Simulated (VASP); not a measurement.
# InSn2Te3 (P-3m1) in VASP: single point with r2SCAN

Aim: the single point of InSn2Te3 with r2SCAN.

Everything below comes from runs of VASP 6.6.1. Logs are shortened: lines on timing, memory, paths and dates and some standing lists are left out, and cuts for length are marked.

## (1) The cell of the first run

The structure is trigonal, space group P-3m1 (No. 164). Conventional cell: a = 4.460 Å, b = 4.460 Å, c = 11.001 Å, α = 90.00°, β = 90.00°, γ = 120.00°. Within 4.2 Å of In (site symmetry -3m) lie 6 Te at 3.16 Å. Sn (site symmetry 3m) has 6 Te at 3.15 to 3.17 Å within 4.2 Å. Within 4.2 Å of Te (site symmetry 3m) lie 3 Sn at 3.15 Å and 3 In at 3.16 Å. Within 4.2 Å of Te (site symmetry -3m) lie 6 Sn at 3.17 Å.

## (2) Single point, r2SCAN

The input, POSCAR:

```
InSn2Te3
1.0
    4.4597050000      0.0000000000      0.0000000000
   -2.2298520000      3.8622180000      0.0000000000
    0.0000000000      0.0000000000     11.0014840000
In Sn Te
1 2 3
Direct
    0.0000000000      0.0000000000      0.0000000000
    0.3333330000      0.6666670000      0.6686670000
    0.6666670000      0.3333330000      0.3313330000
    0.3333330000      0.6666670000      0.1657570000
    0.6666670000      0.3333330000      0.8342430000
    0.0000000000      0.0000000000      0.5000000000
```

The input, INCAR.step1:

```
SYSTEM = InSn2Te3
PREC = Accurate ; ENCUT = 520
ISMEAR = 0 ; SIGMA = 0.05
LREAL = .False. ; LASPH = .True.
NELM = 100 ; NBANDS = 38
GGA = PE ; ALGO = Normal
EDIFF = 1E-4 ; LWAVE = .True.
LCHARG = .False.
```

The input, INCAR.step2:

```
SYSTEM = InSn2Te3
PREC = Accurate ; ENCUT = 520
EDIFF = 1E-6 ; ISMEAR = 0
SIGMA = 0.05 ; LREAL = .False.
LASPH = .True. ; NELM = 100
ALGO = Normal ; ISIF = 2
LWAVE = .False. ; LCHARG = .True.
METAGGA = R2SCAN ; LMIXTAU = .True.
LELF = .True. ; LVHAR = .True.
NBANDS = 38 ; ISTART = 1
```

The input, KPOINTS:

```
Automatic mesh
0
Gamma
  6 6 2
  0 0 0
```

Potentials or basis: VASP PAW PBE potentials, release 64 (In_d, Sn_d, Te).

The run is started by

```sh
cat potpaw_PBE.64/In_d/POTCAR potpaw_PBE.64/Sn_d/POTCAR potpaw_PBE.64/Te/POTCAR > POTCAR
cp INCAR.step1 INCAR
mpirun -np 1 vasp_std > vasp.out
cp INCAR.step2 INCAR
mpirun -np 1 vasp_std > vasp.out
```

OUTCAR:

```text
SYSTEM = InSn2Te3
   PREC = Accurate
   ENCUT = 520
   EDIFF = 1E-6
   ISMEAR = 0
   LREAL = .False.
   LASPH = .True.
   NELM = 100
   ISIF = 2
   METAGGA = R2SCAN
   ISTART = 1

 ion  position               nearest neighbor table
   1  0.000  0.000  0.000-   4 3.16   5 3.16   4 3.16   5 3.16   5 3.16   4 3.16
   2  0.333  0.667  0.669-   5 3.15   5 3.15   5 3.15   6 3.17   6 3.17   6 3.17
   3  0.667  0.333  0.331-   4 3.15   4 3.15   4 3.15   6 3.17   6 3.17   6 3.17
   4  0.333  0.667  0.166-   3 3.15   3 3.15   3 3.15   1 3.16   1 3.16   1 3.16
   5  0.667  0.333  0.834-   2 3.15   2 3.15   2 3.15   1 3.16   1 3.16   1 3.16
   6  0.000  0.000  0.500-   2 3.17   3 3.17   2 3.17   3 3.17   3 3.17   2 3.17

  LATTYP: Found a hexagonal cell.
 ALAT       =     4.4597050000
 C/A-ratio  =     2.4668636154

  Lattice vectors:

 A1 = (   4.4597050000,   0.0000000000,   0.0000000000)
 A2 = (  -2.2298520000,   3.8622180000,   0.0000000000)
 A3 = (   0.0000000000,   0.0000000000,  11.0014840000)

Analysis of symmetry for initial positions (statically):
=====================================================================
 Subroutine PRICEL returns:
 Original cell was already a primitive cell.

 Routine SETGRP: Setting up the symmetry group for a
 hexagonal supercell.

 Subroutine GETGRP returns: Found 12 space group operations
 (whereof 12 operations were pure point group operations)
 out of a pool of 24 trial point group operations.

The static configuration has the point symmetry D_3d.

Analysis of symmetry for dynamics (positions and initial velocities):
=====================================================================
 Subroutine PRICEL returns:
 Original cell was already a primitive cell.

 Routine SETGRP: Setting up the symmetry group for a
 hexagonal supercell.

 Subroutine GETGRP returns: Found 12 space group operations
 (whereof 12 operations were pure point group operations)
 out of a pool of 24 trial point group operations.

The dynamic configuration has the point symmetry D_3d.

 Subroutine INISYM returns: Found 12 space group operations
 (whereof 12 operations are pure point group operations),
 and found     1 'primitive' translations

----------------------------------------------------------------------------------------

                                     Primitive cell

  volume of cell :     189.4934

  direct lattice vectors                    reciprocal lattice vectors
     4.459705000  0.000000000  0.000000000     0.224230078  0.129459261  0.000000000
    -2.229852000  3.862218000  0.000000000     0.000000000  0.258918580  0.000000000
     0.000000000  0.000000000 11.001484000     0.000000000  0.000000000  0.090896828

  length of vectors
     4.459705000  4.459704903 11.001484000     0.258918574  0.258918580  0.090896828

  position of ions in fractional coordinates (direct lattice)
     0.000000000  0.000000000  0.000000000
     0.333333000  0.666667000  0.668667000
     0.666667000  0.333333000  0.331333000
     0.333333000  0.666667000  0.165757000
     0.666667000  0.333333000  0.834243000
     0.000000000  0.000000000  0.500000000

  ion indices of the primitive-cell ions
   primitive index   ion index
                 1           1
                 2           2
                 3           3
                 4           4
                 5           5
                 6           6

----------------------------------------------------------------------------------------

 KPOINTS: Automatic mesh

Automatic generation of k-mesh.
 Grid dimensions read from file:
 generate k-points for:    6    6    2

 Generating k-lattice:

  Cartesian coordinates                     Fractional coordinates (reciprocal lattice)
     0.037371680  0.021576543  0.000000000     0.166666667  0.000000000  0.000000000
     0.000000000  0.043153097  0.000000000     0.000000000  0.166666667  0.000000000
     0.000000000  0.000000000  0.045448414     0.000000000  0.000000000  0.500000000

  Length of vectors
     0.043153096  0.043153097  0.045448414

  Shift w.r.t. Gamma in fractional coordinates (k-lattice)
     0.000000000  0.000000000  0.000000000

 Subroutine IBZKPT returns following result:
 ===========================================

 Found     14 irreducible k-points:

 Following reciprocal coordinates:
            Coordinates               Weight
  0.000000  0.000000  0.000000      1.000000
  0.166667  0.000000  0.000000      6.000000
  0.333333 -0.000000  0.000000      6.000000
  0.500000 -0.000000  0.000000      3.000000
  0.166667  0.166667  0.000000      6.000000
  0.333333  0.166667  0.000000     12.000000
  0.333333  0.333333  0.000000      2.000000
  0.000000  0.000000  0.500000      1.000000
  0.166667  0.000000  0.500000      6.000000
  0.333333 -0.000000  0.500000      6.000000
  0.500000 -0.000000  0.500000      3.000000
  0.166667  0.166667  0.500000      6.000000
  0.333333  0.166667  0.500000     12.000000
  0.333333  0.333333  0.500000      2.000000
   k-points           NKPTS =     14   k-points in BZ     NKDIM =     14   number of bands    NBANDS=     38
   number of dos      NEDOS =    301   number of ions     NIONS =      6
   total plane-waves  NPLWV = 108864
   dimension x,y,z NGX =    36 NGY =   36 NGZ =   84
   dimension x,y,z NGXF=    72 NGYF=   72 NGZF=  168
   ions per type =               1   2   3
   NGX,Y,Z   is equivalent  to a cutoff of  13.42, 13.42, 12.69 a.u.
   NGXF,Y,Z  is equivalent  to a cutoff of  26.84, 26.84, 25.39 a.u.
 SYSTEM =  InSn2Te3
   PREC   = accura    normal or accurate (medium, high low for compatibility)
   ISTART =      1    job   : 0-new  1-cont  2-samecut
   ICHARG =      0    charge: 1-file 2-atom 10-const
   ISPIN  =      1    spin polarized calculation?
   LNONCOLLINEAR =      F non collinear calculations
   LSORBIT =      F    spin-orbit coupling
   LASPH  =      T    aspherical Exc in radial PAW
   ENCUT  =  520.0 eV  38.22 Ry    6.18 a.u.   8.29  8.29 20.46*2*pi/ulx,y,z
   NELM   =    100;   NELMIN=  2; NELMDL=  0     # of ELM steps
   EDIFF  = 0.1E-05   stopping-criterion for ELM
   LREAL  =      F    real-space projection
   EDIFFG = 0.1E-04   stopping-criterion for IOM
   NSW    =      0    number of steps for IOM
   IBRION =     -1    ionic relax: 0-MD 1-quasi-New 2-CG
   NFREE  =      0    steps in history (QN), initial steepest desc. (CG)
   ISIF   =      2    stress and relaxation
   ISYM   =      2    0-nonsym 1-usesym 2-fastsym
   POTIM  = 0.5000    time-step for ionic-motion
   TEBEG  =    0.0;   TEEND  =   0.0 temperature during run
   PSTRESS=    0.0 pullay stress
   NELECT =      59.0000    total number of electrons
   NUPDOWN=      -1.0000    fix difference up-down
   EMIN   =  10.00;   EMAX   =-10.00  energy-range for DOS
   EFERMI =   0.00;   METHOD = LEGACY
   ISMEAR =     0;   SIGMA  =   0.05  broadening in eV -4-tet -1-fermi 0-gaus
   EFERMI_NEDOS =   21; number of points for ismear=-14 and -15
   IALGO  =     38    algorithm
   IMIX   =      4    mixing-type and parameters
     AMIX     =   0.40;   BMIX     =  1.00
     AMIX_MAG =   1.60;   BMIX_MAG =  1.00
  volume/ion in A,a.u.               =      31.58       213.13
  Fermi-wavevector in a.u.,A,eV,Ry     =   1.109585  2.096813 16.751221  1.231180
  Thomas-Fermi vector in A             =   2.246127
   LORBIT       =      0    0 simple, 1 ext, 2 COOP (PROOUT), +10 PAW based schemes
   METAGGA = R2SCAN    functional components
   LHFCALC =     F    Hartree Fock is set to
   AEXX    =    0.0000 exact exchange contribution
   IVDW    =     0    specifies the selected vdW correction
   LEPSILON=     F    determine dielectric tensor
   LRPA    =     F    only Hartree local field effects (RPA)
 non-spin polarized calculation
 Gauss-broadening in eV      SIGMA  =   0.05
  energy-cutoff  :      520.00
  volume of cell :      189.49
 maximum number of plane-waves:      5128
 NGX is ok and might be reduce to    36
   NGX = 17   NGY = 17   NGZ = 41

 number of electron      59.0000012 magnetization

 Free energy of the ion-electron system (eV)
  ---------------------------------------------------
  ext. energy  EPLUGINS =         0.00000000
  ---------------------------------------------------
  free energy    TOTEN  =      -150.13590340 eV

  energy without entropy =     -150.13128380  energy(sigma->0) =     -150.13359360

 E-fermi :   6.2454     XC(G=0):  -9.9644

 val. band max:        6.2314031573   @ k =   0.3333   0.1667   0.0000
 cond. band min:       6.2878960109   @ k =   0.0000   0.0000   0.0000
 fundamental gap:      0.0564928536
 Fermi energy:         6.2454444905

 k-point     1 :       0.0000    0.0000    0.0000
  band No.  band energies     occupation
      1     -16.0498      2.00000
      2     -16.0498      2.00000
      3     -16.0470      2.00000
      4     -16.0470      2.00000
      5     -16.0337      2.00000
      6     -16.0337      2.00000
[... 30 lines left out ...]
     37      10.7910      0.00000
     38      10.9034      0.00000

 k-point     2 :       0.1667    0.0000    0.0000
  band No.  band energies     occupation
      1     -16.0524      2.00000
      2     -16.0487      2.00000
      3     -16.0485      2.00000
      4     -16.0458      2.00000
      5     -16.0345      2.00000
      6     -16.0330      2.00000
[... 30 lines left out ...]
     37      10.3245      0.00000
     38      10.4766      0.00000

 k-point     3 :       0.3333   -0.0000    0.0000
  band No.  band energies     occupation
      1     -16.0578      2.00000
      2     -16.0524      2.00000
      3     -16.0471      2.00000
      4     -16.0435      2.00000
      5     -16.0360      2.00000
      6     -16.0333      2.00000
[... 30 lines left out ...]
     37      11.1552      0.00000
[... 371 lines left out ...]
 k-point    13 :       0.3333    0.1667    0.5000
  band No.  band energies     occupation
      1     -16.0580      2.00000
      2     -16.0529      2.00000
      3     -16.0483      2.00000
      4     -16.0446      2.00000
      5     -16.0350      2.00000
      6     -16.0330      2.00000
[... 30 lines left out ...]
     37      10.9455      0.00000
     38      11.1993      0.00000

 k-point    14 :       0.3333    0.3333    0.5000
  band No.  band energies     occupation
      1     -16.0554      2.00000
      2     -16.0514      2.00000
      3     -16.0514      2.00000
      4     -16.0467      2.00000
      5     -16.0321      2.00000
      6     -16.0318      2.00000
[... 30 lines left out ...]
     37      11.4956      0.00000
     38      11.7132      0.00000

------------------------ aborting loop because EDIFF is reached ----------------------------------------

  FORCE on cell =-STRESS in cart. coord.  units (eV):
  Direction    XX          YY          ZZ          XY          YZ          ZX
  --------------------------------------------------------------------------------------
  -------------------------------------------------------------------------------------
  Total       -0.3776464     -0.3776464     -0.1300410     -0.0000000     -0.0000000      0.0000000
  in kB       -3.1930204     -3.1930207     -1.0995038     -0.0000004     -0.0000000      0.0000000
  external PRESSURE =      -2.4951816 kB  Pullay stress =       0.0000000 kB

 VOLUME and BASIS-vectors are now :
 -----------------------------------------------------------------------------
  energy-cutoff  :      520.00
  volume of cell :      189.49
      direct lattice vectors                 reciprocal lattice vectors
     4.459705000  0.000000000  0.000000000     0.224230078  0.129459261  0.000000000
    -2.229852000  3.862218000  0.000000000     0.000000000  0.258918580  0.000000000
     0.000000000  0.000000000 11.001484000     0.000000000  0.000000000  0.090896828

 POSITION                                       TOTAL-FORCE (eV/Angst)
 -----------------------------------------------------------------------------------
      0.00000      0.00000      0.00000        -0.000000      0.000000      0.000000
     -0.00000      2.57481      7.35633        -0.000000     -0.000000      0.013235
      2.22985      1.28740      3.64515         0.000000      0.000000     -0.013235
     -0.00000      2.57481      1.82357         0.000000     -0.000000      0.001298
      2.22985      1.28740      9.17791        -0.000000      0.000000     -0.001298
      0.00000      0.00000      5.50074        -0.000000      0.000000      0.000000
 -----------------------------------------------------------------------------------
    total drift:                               -0.000000      0.000000      0.000000

  FREE ENERGIE OF THE ION-ELECTRON SYSTEM (eV)
  ---------------------------------------------------
  free  energy   TOTEN  =      -150.1359033982 eV

  energy  without entropy=     -150.1312837972  energy(sigma->0) =     -150.13359360
```

Wall time 13 min (1 thread of AMD EPYC 7R13, shared host); peak memory 0.39 GiB.

What came out:

```
Free energy            : -150.1359 eV
Pressure               : -0.2 GPa
Largest force          : 0.013 eV/Å
Band gap on the k mesh : zero (an odd number of electrons rules out a gap without spin polarisation)
```

Forces in eV/Å, atoms in the order of the input:
```
In   0.000  0.000  0.000
Sn   0.000  0.000  0.013
Sn   0.000  0.000 -0.013
Te   0.000  0.000  0.001
Te   0.000  0.000 -0.001
Te   0.000  0.000  0.000
```

Stress tensor (GPa, compression positive):
```
-0.32  0.00  0.00
 0.00 -0.32  0.00
 0.00  0.00 -0.11
```

Caveat: the PAW data sets were made with another functional, which shifts forces and pressure a little; spin-orbit coupling is left out, which moves the levels of the heavy elements.
